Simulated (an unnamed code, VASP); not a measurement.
## Cs2InAgCl6: VASP beside the unnamed code

Aim: how closely do two programs agree when they are given the same cell, functional and k mesh?

Calculated with the unnamed code; plane waves, with VASP 6.6.1 beside it; band structure at r2SCAN, band structure at r2SCAN, DFT+U and band structure at r2SCAN, spin-orbit coupling.

### 1. Set-up

Symmetry: Fm-3m, No. 225, cubic system. The conventional cell has a = 10.469 Å, b = 10.469 Å, c = 10.469 Å, α = 90.00°, β = 90.00°, γ = 90.00°. Nearest to Cs lie 12 Cl at 3.70 Å. Nearest to In lie 6 Cl at 2.54 Å. Nearest to Ag lie 6 Cl at 2.69 Å. Nearest to Cl lie 1 In at 2.54 Å and 1 Ag at 2.69 Å and 4 Cs at 3.70 Å. Farther neighbours and most contacts between anions are not listed.

### 2. The unnamed code: band structure, r2SCAN

The unnamed code runs on its default PAW (the set named soft_2) files.

Levels along a path test the potential and the projectors away from the mesh points.

File input.yaml:

```yaml
crystal:
  lattice:
    - [0.0, 5.2345, 5.2345]
    - [5.2345, 0.0, 5.2345]
    - [5.2345, 5.2345, 0.0]
  atoms:
    - { symbol: Cs, position: [0.75, 0.75, 0.75] }
    - { symbol: Cs, position: [0.25, 0.25, 0.25] }
    - { symbol: In, position: [0.0, 0.0, 0.0] }
    - { symbol: Ag, position: [0.5, 0.5, 0.5] }
    - { symbol: Cl, position: [0.7569838055, 0.7569838055, 0.2430161945] }
    - { symbol: Cl, position: [0.2430161945, 0.2430161945, 0.7569838055] }
    - { symbol: Cl, position: [0.7569838055, 0.2430161945, 0.7569838055] }
    - { symbol: Cl, position: [0.2430161945, 0.7569838055, 0.7569838055] }
    - { symbol: Cl, position: [0.2430161945, 0.7569838055, 0.2430161945] }
    - { symbol: Cl, position: [0.7569838055, 0.2430161945, 0.2430161945] }
hamiltonian:
  xc: r2scan
  pseudopotentials: { kind: paw }
kpoints:
  mp_grid: { grid: [4, 4, 4] }
  band_path:
    path:
      - [0.0, 0.0, 0.0]
      - [0.14286, 0.0, 0.14286]
      - [0.35714, 0.0, 0.35714]
      - [0.5, 0.0, 0.5]
      - [0.5, 0.07143, 0.57143]
      - [0.5, 0.17857, 0.67857]
      - [0.5, 0.25, 0.75]
      - [0.44643, 0.30357, 0.75]
      - [0.41071, 0.33929, 0.75]
      - [0.375, 0.375, 0.75]
      - [0.21429, 0.21429, 0.42857]
      - [0.10714, 0.10714, 0.21429]
      - [0.0, 0.0, 0.0]
      - [0.21429, 0.21429, 0.21429]
      - [0.42857, 0.42857, 0.42857]
      - [0.5, 0.5, 0.5]
      - [0.55357, 0.39286, 0.55357]
      - [0.60714, 0.28571, 0.60714]
      - [0.60714, 0.25, 0.64286]
      - [0.57143, 0.25, 0.67857]
      - [0.51786, 0.25, 0.73214]
      - [0.5, 0.28571, 0.71429]
      - [0.5, 0.35714, 0.64286]
      - [0.5, 0.46429, 0.53571]
      - [0.48214, 0.48214, 0.53571]
      - [0.42857, 0.42857, 0.64286]
      - [0.39286, 0.39286, 0.71429]
      - [0.60714, 0.21429, 0.60714]
      - [0.55357, 0.10714, 0.55357]
      - [0.5, 0.0, 0.5]
    npoints: 1
scf:
  occupations: { method: gaussian, width: 0.03 }
  n_extra_bands: 11
output:
  forces: true
  stress: true
  eigenvalues: true
  write_density: true
  write_potential: true
  elf: true
  volumetric_format: npy
```

On the command line:

```bash
dft run input.yaml --threads 4 --pin off --max-ram 9216MiB --backend cpu --events-out ev --progress --plain --runs-dir out
```

Numbers of over 12 decimals in the logs are rounded to 6 here.

What it wrote:

```text
scf.n_extra_bands = 11 over 46 filled bands (N_el = 92.0): the run solves 57 bands
Engine: dft, aarch64-unknown-linux-gnu
Pseudopotentials: kind: paw
Pseudopotential: Cs, paw, valence charge 9, recommended cutoff 500 eV (meta_gga), Cs.paw
Pseudopotential: In, paw, valence charge 13, recommended cutoff 500 eV (meta_gga), In.paw
Pseudopotential: Ag, paw, valence charge 19, recommended cutoff 500 eV (meta_gga), Ag.paw
Pseudopotential: Cl, paw, valence charge 7, recommended cutoff 500 eV (meta_gga), Cl.paw
Functional definition: r2SCAN
  parameter k0 = 0.174
  parameter k1 = 0.065
  parameter a1 = 4.9479
  exchange = r2scan_x(k0 = k0, k1 = k1, a1 = a1)
  correlation = r2scan_c
Crystal: 10 atoms, lattice volume = 286.850 Å³
Basis set: ecut = 500 eV, 7391 PW (Γ), exchange–correlation on 216×216×216 points (64 copies of the dense FFT grid, shifted against one another)
Bands: 57, of which v1, the nominal top of the filled ones, is band 46 counted from 1 (45 counted from 0)
Symmetry: 48 space group operations
Space group: Fm-3m (ITA 225), of the structure as read, at distance tolerance 6.6e-5 Å
k-points: 8 of 64
Non-local potential: Cs, projectors of the file, l = 0: 3, l = 1: 2, l = 2: 2, l = 3: 2
Non-local potential: In, projectors of the file, l = 0: 2, l = 1: 2, l = 2: 2, l = 3: 2
Non-local potential: Ag, projectors of the file, l = 0: 3, l = 1: 2, l = 2: 2, l = 3: 1
Non-local potential: Cl, projectors of the file, l = 0: 2, l = 1: 2, l = 2: 2
PAW form: soft (Blöchl's): semilocal exchange-correlation on the pseudo side does not see the compensation charge
PAW frozen core: Cs, regenerated for the run's functional (the file was generated under x = pbe(κ = 0.804, μ = 0.219515), c = pbe(β = 0.066725))
PAW frozen core: In, regenerated for the run's functional (the file was generated under x = pbe(κ = 0.804, μ = 0.219515), c = pbe(β = 0.066725))
PAW frozen core: Ag, regenerated for the run's functional (the file was generated under x = pbe(κ = 0.804, μ = 0.219515), c = pbe(β = 0.066725))
PAW frozen core: Cl, regenerated for the run's functional (the file was generated under x = pbe(κ = 0.804, μ = 0.219515), c = pbe(β = 0.066725))
PAW one-centre angular grid: Cs, 302 points (default); XC on 160 Gauss nodes
PAW one-centre angular grid: In, 590 points (default); XC on 289 of its mesh's 2783 points in the sphere
PAW one-centre angular grid: Ag, 590 points (default); XC on 160 Gauss nodes
PAW one-centre angular grid: Cl, 302 points (default); XC on 160 Gauss nodes
Initial density: superposition of atomic densities (neutral atoms: chi_scale 0, normalization atom), corrected by the library's trained network
Initial wavefunctions: pseudopotential atomic-orbital guess
Functional: x = r2scan, c = r2scan; τ floored in thin density (d = 2e-4 eV/Å³)
SCF iter   1: F=—  HF=-31105.524832 eV  |F-HF|=—  |Δ(HF+E_count)|=         —  Δρ=5.98e-3  dr2=8.20e-2  dr2_τ=2.28e-2  ethr=1.77e-3  ⟨swp⟩=8.5  Hψ=2029  notcnv=0  defer=8
preconditioner: auto → Resta (q_TF=auto, 2.257 Å⁻¹)  ε∞=3.1  [insulator: Δε(μ)=1.560 eV  Ē_g=13.795 eV  σ=0.030 eV  W_gap=1.00  n_scr=58 (ndim 8)  ℏωp=20.1 eV  f_vac=0.036  D(μ)=0.00/eV (n_scr^D=0)  ε∞_Penn≈3.1]
SCF iter   2: F=—  HF=-31105.568850 eV  |F-HF|=—  |Δ(HF+E_count)|=   4.40e-2  Δρ=2.90e-3  dr2=1.37e-2  dr2_τ=1.29e-3  ethr=8.91e-5  ⟨swp⟩=3.2  Hψ=925  notcnv=0  defer=35
SCF iter   3: F=—  HF=-31105.567828 eV  |F-HF|=—  |Δ(HF+E_count)|=   1.02e-3  Δρ=9.37e-4  dr2=1.94e-3  dr2_τ=1.27e-4  ethr=1.49e-5  ⟨swp⟩=2.9  Hψ=815  notcnv=0  defer=35
SCF iter   4: F=—  HF=-31105.567727 eV  |F-HF|=—  |Δ(HF+E_count)|=   1.00e-4  Δρ=1.71e-4  dr2=8.23e-5  dr2_τ=1.07e-5  ethr=2.11e-6  ⟨swp⟩=2.1  Hψ=782  notcnv=0  defer=35
SCF iter   5: F=—  HF=-31105.567658 eV  |F-HF|=—  |Δ(HF+E_count)|=   6.89e-5  Δρ=4.81e-5  dr2=7.16e-6  dr2_τ=4.61e-7  ethr=8.95e-8  ⟨swp⟩=2.9  Hψ=754  notcnv=0  defer=35
SCF iter   6: F=—  HF=-31105.567661 eV  |F-HF|=—  |Δ(HF+E_count)|=   2.53e-6  Δρ=1.02e-5  dr2=4.10e-7  dr2_τ=2.29e-8  ethr=7.79e-9  ⟨swp⟩=2.0  Hψ=699  notcnv=0  defer=35
SCF iter   7: F=-31105.567661 eV  HF=-31105.567661 eV  |F-HF|=4.01e-9  |Δ(HF+E_count)|=   7.08e-8  Δρ=2.49e-6  dr2=4.09e-8  dr2_τ=1.58e-9  ethr=1.09e-10  ⟨swp⟩=18.9  Hψ=3891  notcnv=0
SCF 1 converged in 7 iterations: F = -31105.567661 eV  dr2 = 4.09e-8
  greatest PAW one-centre occupation: 1.003 electrons in one spin orbital (limit 2), on the Ag atom at site 3 (counted from 0), in its partial waves of l = 1
NSCF: frozen V_eff on 30 k-points
SCF converged after 7 iterations
Free energy (F): -31105.567661 eV
Harris-Foulkes:  -31105.567661 eV  (|F-HF|=4.01e-9)
Internal energy: -31105.567661 eV  (E = F + TS)
E sigma→0 (E₀):  -31105.567661 eV
Fermi energy:    4.693453 eV
--- Per-component energies (eV) ---
  E_band       = -732.052480
  E_kinetic    = 2024.060972
  E_local      = -7601.694275  (includes V_loc(G=0)·N_el)
  E_nonlocal   = 685.342257
  E_hartree    = 3146.956487
  E_xc         = -1327.538862
  E_vxc        = -1449.802837  (∫ρ·V_xc dr)
  E_paw        = -22301.575919  (= ΣΔE_a)
  E_vpaw       = -764.918552  (= ΣTr[D̂ρ^β])
  E_aug_tail   = 0.000299  (compensation charges beyond the density's cutoff)
  E_vtau       = 81.038704  (kinetic-family band-sum trace: ∫τ·v_τ [+ j·A + Jᵃ·Aᵃ] dr)
  E_ewald      = -5730.856173
  E_core_change = -0.262447  (= ΣΔE_core)
  E_smearing   = -0.000000  (= −TS)
  E_closure    = -0.000000  (closes the sum)
  Σ components = -31105.567661   (vs F -31105.567661, Δ=0.00e0)
--- Forces (eV/Å), atoms counted from 1 ---
  atom   1  Cs     0.00000000    -0.00000000    -0.00000000
  atom   2  Cs     0.00000000     0.00000000     0.00000000
  atom   3  In    -0.00000000     0.00000000    -0.00000000
  atom   4  Ag     0.00000000    -0.00000000    -0.00000000
  atom   5  Cl     0.00000000    -0.00000000     0.12978970
  atom   6  Cl     0.00000000     0.00000000    -0.12978970
  atom   7  Cl    -0.00000000     0.12978970    -0.00000000
  atom   8  Cl     0.12978970     0.00000000    -0.00000000
  atom   9  Cl    -0.00000000    -0.12978970    -0.00000000
  atom  10  Cl    -0.12978970    -0.00000000    -0.00000000
  max |Σ_I F_I| component: 2.78e-17 eV/Å
--- Stress (GPa, compression-positive) ---
        0.278640       0.000000       0.000000
        0.000000       0.278640       0.000000
       -0.000000      -0.000000       0.278640
  P = ⅓ Tr σ = 0.2786 GPa (2.786 kbar)
--- Band table (eV; the first three rows and the last of 8) ---
  k-point 0: bands = [... 42 lower, 2.8305, 2.8305, 3.9475, 3.9475, 5.4389, 9.6920, 9.6920, 9.6920, ... 7 higher]
  k-point 1: bands = [... 42 lower, 2.6722, 2.7349, 3.6633, 3.6633, 6.1486, 9.3414, 10.2556, 10.2850, ... 7 higher]
  k-point 2: bands = [... 42 lower, 2.6224, 2.6224, 3.4070, 3.4070, 7.1010, 8.4963, 10.9447, 10.9796, ... 7 higher]
  k-point 7: bands = [... 42 lower, 2.7537, 2.8718, 3.0702, 3.5392, 7.8564, 9.3970, 11.2753, 11.2753, ... 7 higher]
```

Run time: 14 s. Hardware: 4 threads of Arm Neoverse V1, shared host; peak memory 1.4 GiB; 52 s of CPU time.

### 3. VASP: band structure, r2SCAN

The same cell, functional, mesh and smearing now go to VASP, with its own data sets and cutoff.

Lines of VASP's logs that name or quote its potential files are left out.

File INCAR:

```
SYSTEM = Cs2InAgCl6
PREC = Accurate
ENCUT = 350
EDIFF = 1E-06
NELM = 100
ISMEAR = 0
SIGMA = 0.03
LREAL = .FALSE.
ALGO = Normal
METAGGA = R2SCAN
LASPH = .TRUE.
NBANDS = 66
LORBIT = 11
LWAVE = .FALSE.
LCHARG = .FALSE.
KPAR = 8
NCORE = 2
```

File POSCAR:

```
Cs2InAgCl6
1.0
    0.0000000000      5.2345000000      5.2345000000
    5.2345000000      0.0000000000      5.2345000000
    5.2345000000      5.2345000000      0.0000000000
Cs In Ag Cl
2 1 1 6
Direct
    0.7500000000      0.7500000000      0.7500000000
    0.2500000000      0.2500000000      0.2500000000
    0.0000000000      0.0000000000      0.0000000000
    0.5000000000      0.5000000000      0.5000000000
    0.7569838055      0.7569838055      0.2430161945
    0.2430161945      0.2430161945      0.7569838055
    0.7569838055      0.2430161945      0.7569838055
    0.2430161945      0.7569838055      0.7569838055
    0.2430161945      0.7569838055      0.2430161945
    0.7569838055      0.2430161945      0.2430161945
```

File KPOINTS:

```
Automatic mesh
0
Gamma
4 4 4
0 0 0
```

File KPOINTS_OPT:

```
Line mode
8
Line-mode
Reciprocal
  0.00000000   0.00000000   0.00000000 GAMMA
  0.50000000   0.00000000   0.50000000 X

  0.50000000   0.00000000   0.50000000 X
  0.50000000   0.25000000   0.75000000 W

  0.50000000   0.25000000   0.75000000 W
  0.37500000   0.37500000   0.75000000 K

  0.37500000   0.37500000   0.75000000 K
  0.00000000   0.00000000   0.00000000 GAMMA

  0.00000000   0.00000000   0.00000000 GAMMA
  0.50000000   0.50000000   0.50000000 L

  0.50000000   0.50000000   0.50000000 L
  0.62500000   0.25000000   0.62500000 U

  0.62500000   0.25000000   0.62500000 U
  0.50000000   0.25000000   0.75000000 W

  0.50000000   0.25000000   0.75000000 W
  0.50000000   0.50000000   0.50000000 L

  0.50000000   0.50000000   0.50000000 L
  0.37500000   0.37500000   0.75000000 K

  0.62500000   0.25000000   0.62500000 U
  0.50000000   0.00000000   0.50000000 X
```

The projector-augmented-wave data sets are Cs_sv, In_d, Ag and Cl (PBE family, release 64).

On the command line:

```bash
mpirun -np 16 vasp_std
```

What it wrote:

```text
[banner, memory and clock lines left out]
running   16 mpi-ranks, on    1 nodes
 distrk:  each k-point on    2 cores,    8 groups
 distr:  one band on    2 cores,    1 groups

 POSCAR found type information on POSCAR CsInAgCl
 POSCAR found :  4 types and      10 ions
|                                                                             |
|               ----> ADVICE to this user running VASP <----                  |
|                                                                             |
|     You enforced a specific xc type in the INCAR file but a different       |
|     [... a line on the potential file left out ...]
|     I HOPE YOU KNOW WHAT YOU ARE DOING!                                     |
|                                                                             |

 LDA part: xc-table for (None), standard interpolation
 POSCAR, INCAR and KPOINTS ok, starting setup
 FFT: planning ... GRIDC
 FFT: planning ... GRID_SOFT
 FFT: planning ... GRID
 WAVECAR not read
 entering main loop
       N       E                     dE             d eps       ncg     rms          rms(c)
DAV:   1     0.466381358656E+03    0.46638E+03   -0.28865E+04  1064   0.889E+02
DAV:   2    -0.936112057729E+02   -0.55999E+03   -0.52328E+03  1210   0.237E+02
DAV:   3    -0.165281620859E+03   -0.71670E+02   -0.70597E+02  1286   0.101E+02
DAV:   4    -0.167934964497E+03   -0.26533E+01   -0.26403E+01  1312   0.213E+01
DAV:   5    -0.168058455251E+03   -0.12349E+00   -0.12345E+00  1616   0.440E+00    0.115E+01
DAV:   6    -0.146974600710E+03    0.21084E+02   -0.10308E+01  1390   0.207E+01    0.994E+00
DAV:   7    -0.146817179763E+03    0.15742E+00   -0.12820E+00  1480   0.523E+00    0.606E+00
DAV:   8    -0.146846803820E+03   -0.29624E-01   -0.22582E-01  1418   0.239E+00    0.197E+00
DAV:   9    -0.146863623547E+03   -0.16820E-01   -0.40183E-02  1528   0.977E-01    0.657E-01
DAV:  10    -0.146862587781E+03    0.10358E-02   -0.45607E-03  1436   0.333E-01    0.186E-01
DAV:  11    -0.146862713436E+03   -0.12565E-03   -0.77891E-04  1320   0.125E-01    0.101E-01
DAV:  12    -0.146862773631E+03   -0.60196E-04   -0.77375E-05  1356   0.628E-02    0.457E-02
DAV:  13    -0.146862789896E+03   -0.16264E-04   -0.32712E-05  1416   0.363E-02    0.130E-02
DAV:  14    -0.146862790773E+03   -0.87765E-06   -0.53643E-06  1198   0.902E-03
   1 F= -.14686279E+03 E0= -.14686279E+03  d E =-.183277E-17
 Start KPOINTS_OPT (optional k-point list driver)
k-point batch [1-8\80]
       N       E                     dE             ncg
DAV:   1     0.124298389027E+04   -0.47418E+04     1056
DAV:   2    -0.330469263605E+04   -0.45477E+04     1224
DAV:   3    -0.388285251131E+04   -0.57816E+03     1258
DAV:   4    -0.390464780954E+04   -0.21795E+02     1280
DAV:   5    -0.390560926760E+04   -0.96146E+00     1606
DAV:   6    -0.390562223621E+04   -0.12969E-01     1344
DAV:   7    -0.390562283808E+04   -0.60188E-03     1632
DAV:   8    -0.390562284520E+04   -0.71151E-05     1352
DAV:   9    -0.390562284534E+04   -0.14375E-06      936
[...]
k-point batch [73-80\80]
       N       E                     dE             ncg
DAV:   1     0.115006061374E+04   -0.98819E+04     1056
DAV:   2    -0.335650440570E+04   -0.45066E+04     1224
DAV:   3    -0.390872399177E+04   -0.55222E+03     1266
DAV:   4    -0.392907266080E+04   -0.20349E+02     1336
DAV:   5    -0.392992883934E+04   -0.85618E+00     1592
DAV:   6    -0.392994258325E+04   -0.13744E-01     1448
DAV:   7    -0.392994304999E+04   -0.46674E-03     1616
DAV:   8    -0.392994305807E+04   -0.80766E-05     1448
DAV:   9    -0.392994305822E+04   -0.15135E-06      968
```

Parts of OUTCAR (step 3):

```text
ion  position               nearest neighbor table
   1  0.750  0.750  0.750-
   2  0.250  0.250  0.250-
   3  0.000  0.000  0.000-   5 2.54   6 2.54   7 2.54   8 2.54   9 2.54  10 2.54
   4  0.500  0.500  0.500-   5 2.69   6 2.69   7 2.69   8 2.69   9 2.69  10 2.69
   5  0.757  0.757  0.243-   3 2.54   4 2.69
   6  0.243  0.243  0.757-   3 2.54   4 2.69
   7  0.757  0.243  0.757-   3 2.54   4 2.69
   8  0.243  0.757  0.757-   3 2.54   4 2.69
   9  0.243  0.757  0.243-   3 2.54   4 2.69
  10  0.757  0.243  0.243-   3 2.54   4 2.69

  LATTYP: Found a face centered cubic cell.
 ALAT       =    10.4690000000

 Subroutine GETGRP returns: Found 48 space group operations
 (whereof 48 operations were pure point group operations)

The static configuration has the point symmetry O_h .

 Found      8 irreducible k-points:

   k-points           NKPTS =      8   k-points in BZ     NKDIM =      8   number of bands    NBANDS=     66

   dimension x,y,z NGX =    48 NGY =   48 NGZ =   48
   dimension x,y,z NGXF=    96 NGYF=   96 NGZF=   96

   ENCUT  =  350.0 eV  25.72 Ry    5.07 a.u.  11.29 11.29 11.29*2*pi/ulx,y,z

   NELECT =      84.0000    total number of electrons

 k-points in reciprocal lattice and weights: Automatic mesh
   0.00000000  0.00000000  0.00000000       0.016
   0.25000000  0.00000000  0.00000000       0.125
   0.50000000  0.00000000  0.00000000       0.062
   0.25000000  0.25000000  0.00000000       0.094
   0.50000000  0.25000000  0.00000000       0.375
  -0.25000000  0.25000000  0.00000000       0.188
   0.50000000  0.50000000  0.00000000       0.047
  -0.25000000  0.50000000  0.25000000       0.094

 average (electrostatic) potential at core
       1 -53.5615       2 -53.5615       3-104.8073       4 -80.2702       5 -96.2818
       6 -96.2818       7 -96.2818       8 -96.2818       9 -96.2818      10 -96.2818

 E-fermi :   1.3269

 k-point     1 :       0.0000    0.0000    0.0000
  band No.  band energies     occupation
    ...
     38      -0.0012      2.00000
     39      -0.0012      2.00000
     40      -0.0012      2.00000
     41       1.1509      2.00000
     42       1.1509      2.00000
     43       2.6071      0.00000
     44       6.8744      0.00000
     45       6.8745      0.00000
     46       6.8745      0.00000
     47       6.9061      0.00000
    ...

 k-point     2 :       0.2500    0.0000    0.0000
  band No.  band energies     occupation
    ...
     38      -0.1551      2.00000
     39      -0.1551      2.00000
     40      -0.0965      2.00000
     41       0.8667      2.00000
     42       0.8667      2.00000
     43       3.3203      0.00000
     44       6.5190      0.00000
     45       7.4265      0.00000
     46       7.4659      0.00000
     47       7.4659      0.00000
    ...

 k-point     3 :       0.5000    0.0000    0.0000
  band No.  band energies     occupation
    ...
     38      -0.2175      2.00000
     39      -0.1736      2.00000
     40      -0.1736      2.00000
     41       0.6091      2.00000
     42       0.6091      2.00000
     43       4.2809      0.00000
     44       5.6628      0.00000
     45       8.1206      0.00000
     46       8.1664      0.00000
     47       8.1664      0.00000
    ...

  Total        0.3187555      0.3187555      0.3187555      0.0000000      0.0000000     -0.0000000
  in kB        1.7803796      1.7803796      1.7803796      0.0000000      0.0000000     -0.0000000
  external PRESSURE =       1.7803796 kB  Pullay stress =       0.0000000 kB

  energy-cutoff  :      350.00
  volume of cell :      286.85
      direct lattice vectors                 reciprocal lattice vectors
     0.000000000  5.234500000  5.234500000    -0.095520107  0.095520107  0.095520107
     5.234500000  0.000000000  5.234500000     0.095520107 -0.095520107  0.095520107
     5.234500000  5.234500000  0.000000000     0.095520107  0.095520107 -0.095520107

 POSITION                                       TOTAL-FORCE (eV/Angst)
 -----------------------------------------------------------------------------------
      7.85175      7.85175      7.85175         0.000000      0.000000      0.000000
      2.61725      2.61725      2.61725         0.000000     -0.000000     -0.000000
      0.00000      0.00000      0.00000         0.000000      0.000000      0.000000
      5.23450      5.23450      5.23450         0.000000      0.000000     -0.000000
      5.23450      5.23450      7.92486         0.000000      0.000000      0.115674
      5.23450      5.23450      2.54414         0.000000      0.000000     -0.115674
      5.23450      7.92486      5.23450         0.000000      0.115674      0.000000
      7.92486      5.23450      5.23450         0.115674      0.000000      0.000000
      5.23450      2.54414      5.23450         0.000000     -0.115674      0.000000
      2.54414      5.23450      5.23450        -0.115674      0.000000      0.000000
 -----------------------------------------------------------------------------------
    total drift:                               -0.000000     -0.000000     -0.000000

  FREE ENERGIE OF THE ION-ELECTRON SYSTEM (eV)
  ---------------------------------------------------
  free  energy   TOTEN  =      -146.8627907732 eV

  energy  without entropy=     -146.8627907732  energy(sigma->0) =     -146.86279077

 total charge
# of ion       s       p       d       tot
------------------------------------------
    1        1.861   4.727   0.019   6.608
    2        1.861   4.727   0.019   6.608
    3        0.662   0.571   9.986  11.218
    4        0.195   0.153   9.371   9.719
    5        1.604   3.561   0.000   5.165
    6        1.604   3.561   0.000   5.165
    7        1.604   3.561   0.000   5.165
    8        1.604   3.561   0.000   5.165
    9        1.604   3.561   0.000   5.165
   10        1.604   3.561   0.000   5.165
--------------------------------------------------
tot         14.202  31.544  19.396  65.142

[... 3 further parts left out ...]
```

The run ends at a pressure of 0.18 GPa, with forces up to 0.12 eV/Å.

[end of part 1 of 3]

[Lines on the potential files, build, host, timing and source positions are cut from VASP's logs without a mark.]

[Logs are printed without paths, hosts, clocks, repeated set-up lines and the standing remarks that a program may print on its own settings, such as how far it seeks lower states.]

[Hosts, paths, dates, database ids (printed as entryN), source tags and the programs' standing remarks are cut or masked in the printed files.]
